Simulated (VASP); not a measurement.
# SBr: vacancies and antisites compared, part 7 of 23

Wanted: a map of the native defects of SBr, all in one supercell and at one level. The start is a cell from a database of measured crystal structures.

VASP 6.6.1, plane waves and PAW; the level of theory is named at each step.

So far. Step 7 (Relaxing the atoms): The run ended after 2 ionic steps, 0.036 eV below its first step, once the forces on the free atoms met EDIFFG = -0.03. Step 7 (Relaxing the atoms): Energy at zero smearing: -34.81027 eV.

### Step 8. Relaxing the defect, 31 atoms, defect Br vacancy

This step: PBEsol, spin-polarised, with small moments to start from; plane waves and PAW (Br, S) (VASP 6.6.1).

System of this step: S16Br15. The cell holds 31 atoms: 15 Br and 16 S. Its edges and angles: a = 13.795 Å, b = 8.226 Å, c = 8.226 Å, α = 105.8°, β = 90.0°, γ = 90.0°. It derives from SBr. Nearest the centre at fractional (0.666, 0.218, 0.277): S16 at 2.33 Å, Br9 at 3.39 Å, Br10 at 3.39 Å, S20 at 3.49 Å, S17 at 3.50 Å, S22 at 3.76 Å, S19 at 3.82 Å, Br8 at 4.01 Å.

Atoms within 3.3 Å of the defect's centre start slightly displaced, with symmetry off, so that a distortion can develop. The atoms relax at the host's fixed cell.

File INCAR:

```
SYSTEM = S16Br15
PREC = Normal
ENCUT = 300
EDIFF = 1E-05
NELM = 120
ISMEAR = 0
SIGMA = 0.05
LREAL = Auto
ALGO = Fast
GGA = PS
ISPIN = 2
MAGMOM = 0 0 0 0 0 0 0 0 0.6 0.6 0 0 0 0 0 0.6 0 0 0 0.6 0 0 0 0 0 0 0 0 0 0 0
LORBIT = 11
LWAVE = True
LCHARG = .TRUE.
NCORE = 8
IBRION = 2
NSW = 50
ISIF = 2
EDIFFG = -0.03
POTIM = 0.4
MAXMIX = 40
ISYM = 0
```

File POSCAR:

```
S16Br15
1.0
   13.7953304268      0.0000000000      0.0000000000
    0.0000000000      6.5588455060      4.9647445428
    0.0000000000     -6.5588455060      4.9647445428
Br S
15 16
Direct
    0.6661571000      0.2175485900      0.7768801000
    0.6661571000      0.7175485900      0.2768801000
    0.6661571000      0.7175485900      0.7768801000
    0.3338429000      0.2768801000      0.2175485900
    0.3338429000      0.2768801000      0.7175485900
    0.3338429000      0.7768801000      0.2175485900
    0.3338429000      0.7768801000      0.7175485900
    0.8338429000      0.4675485900      0.0268801000
    0.8338429000      0.4675485900      0.5268801000
    0.8338429000      0.9675485900      0.0268801000
    0.8338429000      0.9675485900      0.5268801000
    0.1661571000      0.0268801000      0.4675485900
    0.1661571000      0.0268801000      0.9675485900
    0.1661571000      0.5268801000      0.4675485900
    0.1661571000      0.5268801000      0.9675485900
    0.5452968800      0.3562753900      0.4606409900
    0.5459795500      0.3470183800      0.9580529300
    0.5459795500      0.8470183800      0.4580529300
    0.5459795500      0.8470183800      0.9580529300
    0.4540204500      0.4580529300      0.3470183800
    0.4540204500      0.4580529300      0.8470183800
    0.4540204500      0.9580529300      0.3470183800
    0.4540204500      0.9580529300      0.8470183800
    0.9540204500      0.0970183800      0.2080529300
    0.9540204500      0.0970183800      0.7080529300
    0.9540204500      0.5970183800      0.2080529300
    0.9540204500      0.5970183800      0.7080529300
    0.0459795500      0.2080529300      0.0970183800
    0.0459795500      0.2080529300      0.5970183800
    0.0459795500      0.7080529300      0.0970183800
    0.0459795500      0.7080529300      0.5970183800
```

File KPOINTS:

```
Automatic mesh
0
Gamma
1 2 2
0 0 0
```

The projector-augmented-wave data sets are Br and S (PBE family, release 64).

The run is started by

```sh
mpirun -np 8 vasp_std
```

Log:

```text
[banner, memory and clock lines left out]
running    8 mpi-ranks, on    1 nodes
 distrk:  each k-point on    8 cores,    1 groups
 distr:  one band on    8 cores,    1 groups

 POSCAR found type information on POSCAR BrS
 POSCAR found :  2 types and      31 ions
 [... a notice as in an earlier step ...]

 [... a notice as in an earlier step ...]

 LDA part: xc-table for (Slater+PW92), standard interpolation
 POSCAR, INCAR and KPOINTS ok, starting setup
 FFT: planning ... GRIDC
 FFT: planning ... GRID_SOFT
 FFT: planning ... GRID
 WAVECAR not read
 entering main loop
       N       E                     dE             d eps       ncg     rms          rms(c)
DAV:   1     0.111552157449E+04    0.11155E+04   -0.62419E+04  1936   0.907E+02
DAV:   2     0.555555766731E+01   -0.11100E+04   -0.10839E+04  2525   0.215E+02
DAV:   3    -0.971119638087E+02   -0.10267E+03   -0.10096E+03  2144   0.744E+01
DAV:   4    -0.997219168269E+02   -0.26100E+01   -0.25810E+01  2440   0.128E+01
DAV:   5    -0.997863898328E+02   -0.64473E-01   -0.64390E-01  2600   0.196E+00    0.512E+01
RMM:   6    -0.982127041525E+02    0.15737E+01   -0.21974E+00  1936   0.309E+00    0.303E+01
RMM:   7    -0.978029456351E+02    0.40976E+00   -0.29044E+00  1960   0.391E+00    0.277E+00
RMM:   8    -0.978982484294E+02   -0.95303E-01   -0.44793E-01  1946   0.198E+00    0.124E+00
RMM:   9    -0.978922579026E+02    0.59905E-02   -0.10620E-01  2168   0.844E-01    0.709E-01
RMM:  10    -0.978867229105E+02    0.55350E-02   -0.39641E-02  1944   0.448E-01    0.245E-01
RMM:  11    -0.978875620029E+02   -0.83909E-03   -0.83277E-03  2184   0.222E-01    0.144E-01
RMM:  12    -0.978877205223E+02   -0.15852E-03   -0.16363E-03  2341   0.906E-02    0.954E-02
RMM:  13    -0.978878400786E+02   -0.11956E-03   -0.38818E-04  2068   0.441E-02    0.350E-02
RMM:  14    -0.978878783412E+02   -0.38263E-04   -0.11116E-04  1860   0.222E-02    0.178E-02
RMM:  15    -0.978878861959E+02   -0.78548E-05   -0.25913E-05  1216   0.108E-02
   1 F= -.97887886E+02 E0= -.97887886E+02  d E =-.978879E+02  mag=     1.0033
 curvature:   0.00 expect dE= 0.000E+00 dE for cont linesearch  0.000E+00
 trial: gam= 0.00000 g(F)=  0.144E-01 g(S)=  0.000E+00 ort = 0.000E+00 (trialstep = 0.100E+01)
 search vector abs. value=  0.144E-01
 bond charge predicted
       N       E                     dE             d eps       ncg     rms          rms(c)
DAV:   1    -0.978860238511E+02    0.18545E-02   -0.75043E-01  2096   0.167E+00    0.130E+00
RMM:   2    -0.978906869607E+02   -0.46631E-02   -0.51908E-02  1936   0.507E-01    0.450E-01
RMM:   3    -0.978907773212E+02   -0.90361E-04   -0.71338E-03  1944   0.213E-01    0.166E-01
RMM:   4    -0.978908422305E+02   -0.64909E-04   -0.20531E-03  2034   0.105E-01    0.132E-01
RMM:   5    -0.978908611056E+02   -0.18875E-04   -0.36073E-04  2142   0.465E-02    0.500E-02
RMM:   6    -0.978908670890E+02   -0.59834E-05   -0.89261E-05  1748   0.236E-02
   2 F= -.97890867E+02 E0= -.97890867E+02  d E =-.298089E-02  mag=     0.9989
[... from here on, the cycles between the ionic steps are left out ...]
   3 F= -.97892325E+02 E0= -.97892325E+02  d E =-.443866E-02  mag=     1.0002
   4 F= -.97894108E+02 E0= -.97894108E+02  d E =-.178286E-02  mag=     1.0010
   5 F= -.97895155E+02 E0= -.97895155E+02  d E =-.283040E-02  mag=     1.0001
   6 F= -.97896327E+02 E0= -.97896327E+02  d E =-.117166E-02  mag=     1.0001
   7 F= -.97898058E+02 E0= -.97898058E+02  d E =-.290264E-02  mag=     0.9991
   8 F= -.97899764E+02 E0= -.97899764E+02  d E =-.170655E-02  mag=     1.0007
   9 F= -.97903636E+02 E0= -.97903636E+02  d E =-.557794E-02  mag=     0.9992
  10 F= -.97905678E+02 E0= -.97905678E+02  d E =-.762051E-02  mag=     0.9996
  11 F= -.97906624E+02 E0= -.97906624E+02  d E =-.945211E-03  mag=     0.9999
  12 F= -.97907739E+02 E0= -.97907739E+02  d E =-.206045E-02  mag=     1.0003
  13 F= -.97908696E+02 E0= -.97908696E+02  d E =-.956667E-03  mag=     1.0012
  14 F= -.97910326E+02 E0= -.97910326E+02  d E =-.258751E-02  mag=     1.0003
  15 F= -.97910486E+02 E0= -.97910486E+02  d E =-.274743E-02  mag=     1.0001
  16 F= -.97911169E+02 E0= -.97911169E+02  d E =-.682223E-03  mag=     0.9999
  17 F= -.97911369E+02 E0= -.97911369E+02  d E =-.882745E-03  mag=     0.9997
  18 F= -.97911390E+02 E0= -.97911390E+02  d E =-.903254E-03  mag=     1.0001
  19 F= -.97911390E+02 E0= -.97911390E+02  d E =-.903835E-03  mag=     1.0002
  20 F= -.97911845E+02 E0= -.97911845E+02  d E =-.454686E-03  mag=     1.0007
  21 F= -.97912494E+02 E0= -.97912494E+02  d E =-.110424E-02  mag=     1.0002
  22 F= -.97912902E+02 E0= -.97912902E+02  d E =-.407893E-03  mag=     0.9994
 trial-energy change:   -0.000408  1 .order   -0.000377   -0.000435   -0.000319
 step:   1.2100(harm=  1.2100)  dis= 0.00401  next Energy=   -97.913310 (dE=-0.816E-03)
 bond charge predicted
       N       E                     dE             d eps       ncg     rms          rms(c)
DAV:   1    -0.979125804249E+02    0.32927E-03   -0.16319E-01  1957   0.901E-01    0.320E-01
RMM:   2    -0.979133771110E+02   -0.79669E-03   -0.90480E-03  1936   0.242E-01    0.142E-01
RMM:   3    -0.979135689119E+02   -0.19180E-03   -0.19184E-03  2113   0.109E-01    0.119E-01
RMM:   4    -0.979134960337E+02    0.72878E-04   -0.34787E-04  1941   0.476E-02    0.771E-02
RMM:   5    -0.979134890043E+02    0.70294E-05   -0.13531E-04  1879   0.272E-02    0.642E-02
RMM:   6    -0.979134886081E+02    0.39624E-06   -0.33923E-05  1360   0.137E-02
  23 F= -.97913489E+02 E0= -.97913489E+02  d E =-.994241E-03  mag=     1.0008
 curvature:  -2.13 expect dE=-0.604E-03 dE for cont linesearch -0.118E-04
 trial: gam= 0.22831 g(F)=  0.284E-03 g(S)=  0.000E+00 ort = 0.162E-03 (trialstep = 0.500E+00)
 search vector abs. value=  0.605E-03
 reached required accuracy - stopping structural energy minimisation
 writing wavefunctions
```

Wall time 2.1 min (8 MPI ranks of Intel Xeon 6975P-C (Granite Rapids), shared host); peak memory 1.3 GiB; 17 min of CPU time.

Parts of OUTCAR (step 8):

```text
   k-points           NKPTS =      4   k-points in BZ     NKDIM =      4   number of bands    NBANDS=    121

   NELECT =     201.0000    total number of electrons

 E-fermi :   1.5293

 spin component 1
 k-point     1 :       0.0000    0.0000    0.0000
  band No.  band energies     occupation
    ...
     97       0.5432      1.00000
     98       0.5564      1.00000
     99       0.5864      1.00000
    100       0.6144      1.00000
    101       1.2118      1.00000
    102       2.5592      0.00000
    103       2.6346      0.00000
    104       2.7826      0.00000
    105       2.8103      0.00000
    106       2.8984      0.00000
    ...

 k-point     2 :       0.0000    0.5000    0.0000
  band No.  band energies     occupation
    ...
     97       0.5480      1.00000
     98       0.6142      1.00000
     99       0.6172      1.00000
    100       0.6681      1.00000
    101       1.1859      1.00000
    102       2.6651      0.00000
    103       2.7765      0.00000
    104       2.8722      0.00000
    105       3.0841      0.00000
    106       3.1324      0.00000
    ...

  Total       -0.6931476     -1.0521007     -1.3003118      0.0615800     -0.1852146     -0.2026399
  in kB       -1.2360894     -1.8762101     -2.3188447      0.1098155     -0.3302930     -0.3613676
  external PRESSURE =      -1.8103814 kB  Pullay stress =       0.0000000 kB

 POSITION                                       TOTAL-FORCE (eV/Angst)
 -----------------------------------------------------------------------------------
      9.19155     -3.65758      4.93658         0.001116     -0.010567      0.005623
      9.19184      2.89486      4.94418        -0.006828      0.004773      0.005313
      9.19079     -0.40696      7.43468        -0.000832     -0.007496     -0.000641
      4.58173      0.40255      2.46400         0.001150     -0.008509     -0.003720
      4.60055     -2.89232      4.96208        -0.003032     -0.005874      0.002487
      4.62113      3.72366      4.96844         0.006179     -0.001793      0.014094
      4.63848      0.40115      7.39545        -0.000969     -0.002815      0.000724
     11.49939      2.86780      2.44479        -0.004121     -0.004802     -0.003728
     11.45682     -0.37012      5.00744         0.008961      0.013868      0.013845
     11.52206      6.15108      4.89790        -0.001005     -0.004759     -0.003234
     11.50610      2.87748      7.41268        -0.000760     -0.002177     -0.004219
      2.28831     -2.87565      2.45129         0.009282      0.008640     -0.011265
      2.27221     -6.16430      4.91245         0.010573      0.011381     -0.002251
      2.29596      0.42025      4.93907        -0.008750     -0.002227     -0.003251
      2.28517     -2.87198      7.41696         0.001201      0.003952     -0.006544
      7.53703     -0.73873      3.95469         0.000643     -0.007591     -0.028117
      7.53002     -4.02867      6.47700         0.002254      0.015148     -0.009930
      7.53798      2.56730      6.49554         0.001913      0.012421      0.003283
      7.53493     -0.73219      8.97791         0.002409      0.001706      0.000945
      6.26515      0.68344      4.00005         0.007266     -0.024957     -0.008958
      6.26068     -2.57889      6.50417         0.007401     -0.021178      0.018882
      6.29057      4.04458      6.51391         0.010322      0.018590      0.006350
      6.27276      0.73388      8.96162        -0.004458      0.010120      0.007288
     13.14851     -0.72634      1.49776        -0.024586      0.008796      0.005693
[...]
-----------------------------------------------------------------------------------
    total drift:                                0.013895      0.007985     -0.000141

  FREE ENERGIE OF THE ION-ELECTRON SYSTEM (eV)
  ---------------------------------------------------
  free  energy   TOTEN  =       -97.9134886081 eV

  energy  without entropy=      -97.9134886081  energy(sigma->0) =      -97.91348861

 magnetization (x)
# of ion       s       p       d       tot
------------------------------------------
    1        0.000   0.013   0.000   0.013
    2        0.000   0.002   0.000   0.002
    3        0.000   0.002   0.000   0.002
    4        0.001   0.031   0.002   0.034
    5        0.000   0.003   0.000   0.003
    6       -0.000  -0.001   0.000  -0.001
    7        0.000   0.006   0.000   0.007
    8        0.000   0.000   0.000   0.000
    9        0.000   0.000   0.000   0.000
   10        0.000   0.000   0.000   0.000
   11        0.000   0.002   0.000   0.002
   12        0.000   0.001   0.000   0.001
   13        0.000  -0.001   0.000  -0.001
   14        0.000   0.001   0.000   0.001
   15        0.000  -0.000   0.000  -0.000
   16        0.006   0.283   0.000   0.289
   17        0.002   0.003   0.000   0.005
   18        0.000  -0.001   0.000  -0.000
   19        0.000   0.001   0.000   0.001
   20        0.005   0.223   0.000   0.228
   21        0.001   0.010   0.000   0.010
   22       -0.000   0.001   0.000   0.001
   23        0.000   0.000   0.000   0.000
[...]
--------------------------------------------------
tot          0.016   0.585   0.002   0.604

[... 4 parts as in an earlier step ...]

[... 11 further parts left out ...]
```

The steps of the relaxation (22 of 23):

| step | energy less that of the first step (eV) | largest force (eV/Å) |
| --- | --- | --- |
| 1 | 0.0000 | 0.4074 |
| 2 | -0.0030 | 0.3540 |
| 3 | -0.0044 | 0.1203 |
| 4 | -0.0062 | 0.0781 |
| 5 | -0.0073 | 0.0960 |
| 6 | -0.0084 | 0.0918 |
| 7 | -0.0102 | 0.1072 |
| 8 | -0.0119 | 0.0959 |
| 9 | -0.0158 | 0.1227 |
| 10 | -0.0178 | 0.2696 |
| 11 | -0.0187 | 0.2150 |
| 13 | -0.0208 | 0.1094 |
| 14 | -0.0224 | 0.0701 |
| 15 | -0.0226 | 0.0865 |
| 16 | -0.0233 | 0.0433 |
| 17 | -0.0235 | 0.0875 |
| 18 | -0.0235 | 0.0669 |
| 19 | -0.0235 | 0.0766 |
| 20 | -0.0240 | 0.0512 |
| 21 | -0.0246 | 0.0881 |
| 22 | -0.0250 | 0.0643 |
| 23 | -0.0256 | 0.0293 |

The atoms that moved most (Å):

| atom | dx | dy | dz | length |
| --- | --- | --- | --- | --- |
| S16 | 0.014 | -0.054 | -0.101 | 0.116 |
| Br9 | -0.046 | 0.019 | 0.070 | 0.086 |
| Br6 | 0.016 | 0.055 | 0.031 | 0.065 |
| S22 | 0.027 | 0.037 | 0.035 | 0.057 |
| Br10 | 0.019 | -0.019 | -0.039 | 0.047 |
| S20 | 0.002 | -0.045 | 0.003 | 0.045 |
| Br7 | 0.033 | 0.012 | -0.024 | 0.043 |
| S21 | -0.003 | -0.028 | 0.025 | 0.037 |

Final coordinates:

```
Br S
1.0
    13.79533    0.00000    0.00000
     0.00000    6.55885    4.96474
     0.00000   -6.55885    4.96474
Br S
15 16
Direct
  0.66628 0.21834 0.77599
  0.66630 0.71861 0.27725
  0.66622 0.71772 0.77977
  0.33212 0.27884 0.21746
  0.33349 0.27924 0.72022
  0.33498 0.78424 0.21651
  0.33624 0.77538 0.71422
  0.83357 0.46484 0.02759
  0.83049 0.47608 0.53252
  0.83521 0.96218 0.02435
  0.83406 0.96589 0.52717
  0.16588 0.02765 0.46609
  0.16471 0.02481 0.96466
  0.16643 0.52945 0.46538
  0.16565 0.52802 0.96590
  0.54635 0.34196 0.45459
  0.54584 0.34518 0.95942
  0.54642 0.84988 0.45845
  0.54619 0.84835 0.95998
  0.45415 0.45495 0.35075
  0.45383 0.45844 0.85163
  0.45599 0.96435 0.34769
  0.45470 0.95847 0.84658
  0.95311 0.09547 0.20621
  0.95421 0.09681 0.70814
  0.95383 0.59586 0.20777
  0.95498 0.59560 0.70898
  0.04489 0.20714 0.09504
  0.04571 0.20807 0.59630
  0.04496 0.70767 0.09588
  0.04639 0.70821 0.59922
```

Numbers from this step:

```yaml
electronic_cycles: 140
electrons: 201
free_energy_toten: -97.9135 eV
fermi_energy: 1.529 eV
moment_of_the_cell_from_the_last_line_of_the_log: 1.001 μB
```

Spin moment in the PAW sphere by element, in μB:

| element | atoms | mean | spread (r.m.s.) | least | largest |
| --- | --- | --- | --- | --- | --- |
| Br | 15 | 0.004 | 0.009 | -0.001 | 0.034 |
| S | 16 | 0.034 | 0.086 | 0.000 | 0.289 |

The atoms nearest the centre:

| atom | distance (Å) | spin moment in the PAW sphere (μB) |
| --- | --- | --- |
| S16 | 2.26 | 0.289 |
| Br9 | 3.41 | 0.000 |
| Br10 | 3.43 | 0.000 |
| S20 | 3.48 | 0.228 |
| S17 | 3.49 | 0.005 |
| S22 | 3.71 | 0.001 |
| S19 | 3.80 | 0.001 |
| Br8 | 3.99 | 0.000 |
| Br11 | 4.03 | 0.002 |
| S18 | 4.07 | 0.000 |
| S24 | 4.09 | 0.001 |
| Br1 | 4.10 | 0.013 |
| Br2 | 4.11 | 0.002 |
| S23 | 4.64 | 0.000 |

Spin density in the ac plane at fractional y = 0.218, through the centre, with atoms of Br and S within 0.45 Å of it.

Ten even steps from '0' (-0.56 × 1e-2 e/Å³) to '9' (4.62 × 1e-2 e/Å³), each cell a mean:
```
111111111111111111111111111111111111111
111111111111111111111111111111111111111
111111111111111111111111122111111111111
111111111111111111111111222111111111111
111111111111111111111111110111111111111
111111111111111111111111100111111111111
111111111111111111111111012221111111111
111111111111111111111111112211111111111
111111111111111111111111111111111111111
111111111111111111122211111111111111111
111111111111111111223210011111111111111
111111111111111111222100111111111111111
111111111111111111111023211111111111111
111111111111111111101477421111111111111
111111111111111110012798521111111111111
111111111112221111012575321111111111111
111111111123321001011233211111111111111
111111111111111111011111111111111111111
111111111100024211111111111111111111111
111111111000255311111111111111111111111
111111111001354211111111111111111111111
111111111111222111111111111111111111111
111111111111111111111111111111111111111
```
Columns run along a (13.8 Å), rows up along c (8.2 Å). Atoms in or near the plane, at fractional coordinates: Br at (0.67, 0.78), S at (0.04, 0.10), S at (0.05, 0.60).

Valence density in the ac plane at fractional y = 0.218, through the centre, with atoms of Br and S within 0.45 Å of it. It is the smooth field of the valence electrons, not physical close to the nuclei.

Ten even steps from '0' (0.0 e/Å³) to '9' (1.2 e/Å³), each cell a mean:
```
232110000000000000012321000000000000001
000000000000000000013332222110000000000
000000000000000000012333467531000000000
000000000001222100001124788962000000111
110000000013665210000125830772000001232
322100000026998510000014851772000002344
566410000037999620000013799841000002345
889831000025899510000001355420000001235
844851000013575310000000111100000000125
854752100001222100000000000000000000014
798631100000000000001100000000000000013
354311000000000000012221000000000000001
111100000000000000013331000000000000000
000000000000000000013431000000000000000
000000000000111000012221000000000000010
100000000012343100001110000000000001221
211000000025886310000000000000000002333
433210000137999520000000000000000002344
788620000137999520000000000000000001245
877841000025897410000000000000000000135
833851000012453200000000000000000000025
887741000000111000000000000000000000014
687521000000000000001110000000000000002
```
Columns run along a (13.8 Å), rows up along c (8.2 Å). Atoms in or near the plane, at fractional coordinates: Br at (0.67, 0.78), S at (0.04, 0.10), S at (0.05, 0.60).

The run ended after 23 ionic steps, 0.026 eV below its first step, once the forces on the free atoms met EDIFFG = -0.03.

The 1 first neighbours (S) lie 2.29 Å from the site in the perfect crystal and 2.26 Å on average after the relaxation (-1.3 %).

(Part 7 of 23 ends here.)

[Lines on the potential files, build, host, timing and source positions are cut from VASP's logs without a mark.]

[Logs are printed without paths, hosts, clocks, repeated set-up lines and the standing remarks that a program may print on its own settings, such as how far it seeks lower states.]

[Hosts, paths, dates, database ids (printed as entryN), source tags and the programs' standing remarks are cut or masked in the printed files.]

[In band tables of VASP the shares of atoms and orbitals are scaled to a sum of 1 inside the atoms' spheres.]

[Runs that stopped without an error message from VASP are left out.]
